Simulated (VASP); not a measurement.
# HgSe: relaxed cell and zone-centre modes, part 2 of 2

What lattice and vibrations does HgSe have at one level of theory? The starting structure is a measured crystal structure from the Crystallography Open Database. All runs use PBEsol.

VASP 6.6.1.

So far. Step 2 (Relaxation): The relaxed cell holds 29.001 Å³ an atom, with a = 6.145 Å (+1.2 % against the database cell). Pressures at 0.985 and 1.015 times this volume, from two more relaxations that aren't shown, give a bulk modulus of 51.5 GPa. Step 3 (Modes of the relaxed cell): The zone-centre modes at 29.001 Å³ an atom are T2 125.7 cm⁻¹.

**4. Modes at 0.97 of that volume**

Level of this step: PBEsol; plane waves and PAW (Hg, Se) (VASP).

Shape and positions were first relaxed at this volume, in a run that isn't shown.

Contents of INCAR:

```
SYSTEM = HgSe
PREC = Accurate
ENCUT = 500
EDIFF = 1E-08
NELM = 100
ISMEAR = 0
SIGMA = 0.05
LREAL = .FALSE.
ALGO = Normal
GGA = PS
NBANDS = 15
LORBIT = 11
LWAVE = .FALSE.
LCHARG = .FALSE.
KPAR = 4
IBRION = 8
ISIF = 2
```

Contents of POSCAR:

```
HgSe
1.0
    0.0000000000      3.0413124556      3.0413124556
    3.0413124556      0.0000000000      3.0413124556
    3.0413124556      3.0413124556      0.0000000000
Hg Se
1 1
Direct
    0.0000000000      0.0000000000      0.0000000000
    0.7500000000      0.7500000000      0.7500000000
```

Contents of KPOINTS:

```
Automatic mesh
0
Gamma
12 12 12
0 0 0
```

PAW data sets: Hg and Se (PBE family, release 64).

Run with:

```bash
> mpirun -np 4 vasp_std
```

The program printed:

```text
[... set-up lines as in an earlier step ...]
 entering main loop
       N       E                     dE             d eps       ncg     rms          rms(c)
DAV:   1     0.107758237720E+03    0.10776E+03   -0.83914E+03  2168   0.104E+03
DAV:   2    -0.999085216609E+00   -0.10876E+03   -0.10204E+03  2496   0.247E+02
DAV:   3    -0.509801642327E+01   -0.40989E+01   -0.40872E+01  2594   0.495E+01
DAV:   4    -0.511546522352E+01   -0.17449E-01   -0.17448E-01  2657   0.331E+00
[...]
DAV:  12    -0.480035345320E+01    0.39546E-05   -0.14301E-05  2517   0.561E-02    0.755E-03
DAV:  13    -0.480035349713E+01   -0.43931E-07   -0.80189E-07  2573   0.611E-03    0.686E-03
DAV:  14    -0.480035349734E+01   -0.20850E-09   -0.68796E-08  2629   0.358E-03
   1 F= -.48003535E+01 E0= -.48003274E+01  d E =-.521920E-04
 Linear response reoptimize wavefunctions to high precision
DAV:   1    -0.480035346035E+01    0.36990E-07   -0.11782E-07  2300   0.308E-03
DAV:   2    -0.480035346111E+01   -0.76056E-09   -0.74454E-09  2748   0.670E-04
[...]
RMM:   9    -0.376530449478E+00    0.10805E-06   -0.85355E-09 14161   0.110E-04    0.801E-06
RMM:  10    -0.376530486928E+00   -0.37450E-07   -0.61677E-09 15186   0.361E-05    0.191E-06
RMM:  11    -0.376530491952E+00   -0.50238E-08   -0.64441E-09 12601   0.245E-05    0.744E-07
 first order change of Fermi-energy  -0.10031E-03
 force on displaced ion       1 direction 1 :  -3.815   0.000   0.000
 Linear response progress:
  Degree of freedom:   2/  2
       N       E                     dE             d eps       ncg     rms          rms(c)
RMM:   1    -0.819649485203E-01   -0.81965E-01    0.85662E-02 20696   0.144E+00
RMM:   2    -0.826415854063E-01   -0.67664E-03   -0.14129E-03 12926   0.282E-01    0.152E-01
RMM:   3    -0.826912783177E-01   -0.49693E-04   -0.43056E-05 13767   0.424E-02    0.872E-02
RMM:   4    -0.828699129625E-01   -0.17863E-03   -0.39249E-05 13679   0.394E-02    0.872E-03
[...]
RMM:   9    -0.828884459210E-01   -0.32870E-07   -0.16503E-09 13670   0.617E-05    0.139E-05
RMM:  10    -0.828885081343E-01   -0.62213E-07    0.70255E-11 14173   0.185E-05    0.353E-06
RMM:  11    -0.828885103596E-01   -0.22252E-08    0.12999E-10 12135   0.888E-06    0.107E-06
 first order change of Fermi-energy   0.29661E-03
 force on displaced ion       2 direction 1 :  -3.807  -0.000  -0.000
 Linear response finished
```

It took 58 s on 4 MPI ranks of Intel Xeon 6975P-C (Granite Rapids), shared host; peak memory 2.4 GiB.

Parts of OUTCAR (step 4):

```text
  Total        0.5939318      0.5939318      0.5939318      0.0000000      0.0000000     -0.0000000
  in kB       16.9135204     16.9135204     16.9135204      0.0000000      0.0000000     -0.0000000
  external PRESSURE =      16.9135204 kB  Pullay stress =       0.0000000 kB

 POSITION                                       TOTAL-FORCE (eV/Angst)
 -----------------------------------------------------------------------------------
      0.00000      0.00000      0.00000        -0.000000     -0.000000     -0.000000
      4.56197      4.56197      4.56197         0.000000      0.000000      0.000000
 -----------------------------------------------------------------------------------
    total drift:                                0.000000      0.000000      0.000000

[... 1 part as in an earlier step ...]

[... 1 further part left out ...]
```

The zone-centre modes at 28.131 Å³ an atom are T2 135.2 cm⁻¹.

**5. Modes at 1.03 of that volume**

Shape and positions were first relaxed at this volume, in a run that isn't shown.

INCAR is that of step 4.

Contents of POSCAR:

```
HgSe
1.0
    0.0000000000      3.1027696692      3.1027696692
    3.1027696692      0.0000000000      3.1027696692
    3.1027696692      3.1027696692      0.0000000000
Hg Se
1 1
Direct
    0.0000000000      0.0000000000      0.0000000000
    0.7500000000      0.7500000000      0.7500000000
```

KPOINTS is that of step 4.

Run with:

```bash
> mpirun -np 4 vasp_std
```

The program printed:

```text
[... set-up lines as in an earlier step ...]
 entering main loop
       N       E                     dE             d eps       ncg     rms          rms(c)
DAV:   1     0.106686903800E+03    0.10669E+03   -0.82625E+03  2176   0.103E+03
DAV:   2    -0.963927248787E+00   -0.10765E+03   -0.10087E+03  2517   0.246E+02
DAV:   3    -0.509473587415E+01   -0.41308E+01   -0.41180E+01  2580   0.492E+01
DAV:   4    -0.511201755088E+01   -0.17282E-01   -0.17281E-01  2678   0.333E+00
[...]
DAV:  15    -0.480233873967E+01    0.25847E-07   -0.84842E-08  2398   0.218E-03    0.140E-03
DAV:  16    -0.480233872625E+01    0.13423E-07   -0.15868E-08  2041   0.147E-03    0.691E-04
DAV:  17    -0.480233871790E+01    0.83489E-08   -0.12991E-08  1452   0.957E-04
   1 F= -.48023387E+01 E0= -.48023101E+01  d E =-.571515E-04
 Linear response reoptimize wavefunctions to high precision
DAV:   1    -0.480233871532E+01    0.25750E-08   -0.18028E-09  1955   0.337E-04
DAV:   2    -0.480233871530E+01    0.25693E-10   -0.92147E-11  1185   0.683E-05
 Linear response DOF=           2
 Linear response progress:
[...]
RMM:   9    -0.377446381897E+00   -0.13157E-07    0.22415E-09 13942   0.114E-04    0.958E-06
RMM:  10    -0.377446413350E+00   -0.31453E-07    0.59819E-09 14909   0.308E-05    0.227E-06
RMM:  11    -0.377446419949E+00   -0.65985E-08    0.61136E-09 12687   0.187E-05    0.793E-07
 first order change of Fermi-energy  -0.10479E-03
 force on displaced ion       1 direction 1 :  -2.837   0.000   0.000
 Linear response progress:
  Degree of freedom:   2/  2
       N       E                     dE             d eps       ncg     rms          rms(c)
RMM:   1    -0.822754911125E-01   -0.82275E-01    0.85480E-02 20653   0.140E+00
RMM:   2    -0.829062252887E-01   -0.63073E-03   -0.13623E-03 12884   0.267E-01    0.136E-01
RMM:   3    -0.829413890552E-01   -0.35164E-04   -0.42774E-05 13724   0.418E-02    0.775E-02
RMM:   4    -0.830975411962E-01   -0.15615E-03   -0.37847E-05 13707   0.384E-02    0.837E-03
[...]
RMM:   9    -0.831184122073E-01   -0.44802E-07    0.82147E-10 13354   0.669E-05    0.148E-05
RMM:  10    -0.831184793977E-01   -0.67190E-07    0.17374E-09 14067   0.213E-05    0.352E-06
RMM:  11    -0.831184819903E-01   -0.25925E-08   -0.45504E-09 12412   0.101E-05    0.900E-07
 first order change of Fermi-energy   0.29769E-03
 force on displaced ion       2 direction 1 :  -2.839   0.000   0.000
 Linear response finished
```

Run time: 60 s. Hardware: 4 MPI ranks; peak memory 2.5 GiB.

Parts of OUTCAR (step 5):

```text
  Total       -0.5262984     -0.5262984     -0.5262984      0.0000000     -0.0000000     -0.0000000
  in kB      -14.1144524    -14.1144524    -14.1144524      0.0000000     -0.0000000     -0.0000000
  external PRESSURE =     -14.1144524 kB  Pullay stress =       0.0000000 kB

 POSITION                                       TOTAL-FORCE (eV/Angst)
 -----------------------------------------------------------------------------------
      0.00000      0.00000      0.00000        -0.000000      0.000000     -0.000000
      4.65415      4.65415      4.65415         0.000000     -0.000000      0.000000
 -----------------------------------------------------------------------------------
    total drift:                               -0.000000     -0.000000     -0.000000

[... 1 part as in an earlier step ...]

[... 1 further part left out ...]
```

The zone-centre modes at 29.871 Å³ an atom are T2 116.7 cm⁻¹.

**6. The runs compared**

```tsv
run	volume (Å³/atom)	T2	core minutes
relaxation	29.001	-	0.4
modes of the relaxed cell	29.001	125.7	4.0
modes at 0.97 of that volume	28.131	135.2	3.87
modes at 1.03 of that volume	29.871	116.7	4.0
```

Modes are in cm⁻¹, degenerate ones as one, matched by symmetry and order. A number in brackets counts the listed modes of one symmetry from the lowest. The symmetry labels come from an automatic analysis and can be wrong where levels nearly coincide. Core minutes are wall time times ranks of the run shown, on a shared host.

**7. Summary of results**

- relaxed volume: 29.00 Å³/atom
- bulk modulus from two volumes: 51.5 GPa
- mode T2: 125.7 cm⁻¹
- Grüneisen parameter of T2: 2.45

What this shows: At the PBEsol level HgSe relaxes to 29.00 Å³ an atom. The mode Grüneisen parameters, from the cells at 0.97 and 1.03 of the volume, come to 2.45 (T2). At a gap this small, or none, the modes can hang strongly on the k mesh, which isn't tested here. The frequencies are harmonic; if the crystal really has a gap, the splitting of its polar modes by their long-range field is missing too. All values are for a static lattice. Further runs on this material are not shown.

[Lines on the potential files, build, host, timing and source positions are cut from VASP's logs without a mark.]

[Logs are printed without paths, hosts, clocks, repeated set-up lines and the standing remarks that a program may print on its own settings, such as how far it seeks lower states.]

[Hosts, paths, dates, database ids (printed as entryN), source tags and the programs' standing remarks are cut or masked in the printed files.]
